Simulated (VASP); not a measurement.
Input of a VASP 6.6.1 run:

The input POSCAR:

```
Ta2O5
1.0
   -2.6235558929      2.6235558929      4.7757106040
    2.6235558929     -2.6235558929      4.7757106040
    2.6235558929      2.6235558929     -4.7757106040
Ta O
2 5
Direct
    0.1736905272      0.1736905272      0.0000000000
    0.8027527690      0.8027527690      0.0000000000
    0.0000000000      0.0000000000      0.0000000000
    0.5000000000      0.0000000000      0.0000000000
    0.0000000000      0.5000000000      0.0000000000
    0.0000000000      0.0000000000      0.5000000000
    0.5000000000      0.5000000000      0.5000000000
```

Contents of INCAR.step1:

```
  PREC = Accurate
  ENCUT = 520
  ISMEAR = 0
  SIGMA = 0.05
  LREAL = F
  LASPH = T
  NELM = 100
  NBANDS = 35
  GGA = PE
  ALGO = Normal
  EDIFF = 1E-4
  LWAVE = T
  LCHARG = F
```

File INCAR.step2:

```
  PREC = Accurate
  ENCUT = 520
  EDIFF = 1E-7
  ISMEAR = 0
  SIGMA = 0.05
  LREAL = F
  LASPH = T
  NELM = 100
  ALGO = Normal
  ISIF = 2
  LWAVE = F
  LCHARG = F
  METAGGA = R2SCAN
  LMIXTAU = T
  NBANDS = 35
  ISTART = 1
```

KPOINTS

```
Automatic mesh
0
Gamma
  8 8 8
```

Potentials or basis: VASP PAW PBE potentials, release 64 (Ta_pv, O).

Run with:

```bash
$ cat potpaw_PBE.64/Ta_pv/POTCAR potpaw_PBE.64/O/POTCAR > POTCAR
$ cp INCAR.step1 INCAR
$ mpirun -np 1 vasp_std > vasp.out
$ cp INCAR.step2 INCAR
$ mpirun -np 1 vasp_std > vasp.out
```

(1) Predict the largest force.

(2) Estimate the pressure.

(3) Predict the band gap on the k mesh.

## Answers

(1) 14.801 eV/Å.

(2) 4.2 GPa.

(3) 1.68 eV.

Caveat: the cell differs from its parent crystal (atom 1 (Ta) moved +0.225 Å towards its neighbour atom 2 (Ta) at 3.768 Å); the stress differs along the axes, from -5 to 23 GPa; the PAW data sets were made with another functional, which shifts forces and pressure a little; spin-orbit coupling is left out, which moves the levels of the heavy elements.

The r2SCAN single point behind this (7 atoms in its input) took 24 min of wall time on one MPI rank of virtual AMD Turin. The host was shared, so the time is rough.
